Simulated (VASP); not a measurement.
Set up this calculation in VASP 6.6.1, as the native input.

| Quantity | Value |
| --- | --- |
| Task | work function |
| Functional | RPBE |
| Potentials or basis | VASP PAW PBE potentials, release 64 (Cl, Ti_sv, C) |
| Cutoff | 520 eV |
| k mesh | 7 × 7 × 1 |
| Occupations | fermi-dirac, width 0.05 eV |
| Spin | no spin polarisation |
| Dipole correction | yes |
| Further INCAR settings | ALGO = Normal; EDIFF = 1e-06 |

The structure of Ti2CCl2 lies in POSCAR:

```
Ti2CCl2
1.0
    3.2337955393      0.0000000000      0.0000000000
   -1.6168977697      2.8005490877      0.0000000000
    0.0000000000      0.0000000000     29.8065792579
Cl Ti C
4 4 2
Direct
    0.3333333300      0.6666666600      0.2516222991
    0.6666666700      0.3333333400      0.4378077452
    0.3333333300      0.6666666600      0.5621922548
    0.6666666700      0.3333333400      0.7483777009
    0.6666666700      0.3333333400      0.3082159092
    0.3333333300      0.6666666600      0.3812141350
    0.6666666700      0.3333333400      0.6187858650
    0.3333333300      0.6666666600      0.6917840908
    0.0000000000      0.0000000000      0.3447150221
    0.0000000000      0.0000000000      0.6552849779
```

One way to write it, as run:

INCAR

```
ALGO = Normal ; DIPOL = 0.5 0.5 0.500
EDIFF = 1E-6 ; ENCUT = 520
GGA = RP ; IDIPOL = 3
ISIF = 2 ; ISMEAR = -1
LASPH = True ; LCHARG = True
LDIPOL = True ; LELF = True
LREAL = False ; LVACPOTAV = True
LVHAR = True ; LWAVE = False
NELM = 100 ; PREC = Accurate
SIGMA = 0.05
```

KPOINTS

```
k-points
0
Gamma
  7 7 1
```

Potentials or basis: VASP PAW PBE potentials, release 64 (Cl, Ti_sv, C).

Run with:

```bash
$ cat potpaw_PBE.64/Cl/POTCAR potpaw_PBE.64/Ti_sv/POTCAR potpaw_PBE.64/C/POTCAR > POTCAR
$ mpirun -np 1 vasp_std > vasp.out
```

Results of the run:

* Largest force: 0.233 eV/Å
* Band gap on the k mesh: none (metal or under the smearing width)
* Work function of the upper face: 4.43 eV
* Work function of the lower face: 4.43 eV

Caveat: the PAW data sets were made with another functional, which shifts forces and pressure a little; semilocal functionals often make such compounds metallic where correlation or magnetic order opens a gap, which also shifts bond lengths.

Wall time 5.7 min on 1 thread of Intel(R) Xeon(R) Platinum 8175M CPU @ 2.50GHz (Skylake/Cascade Lake), on a shared host, peak memory 0.39 GiB.
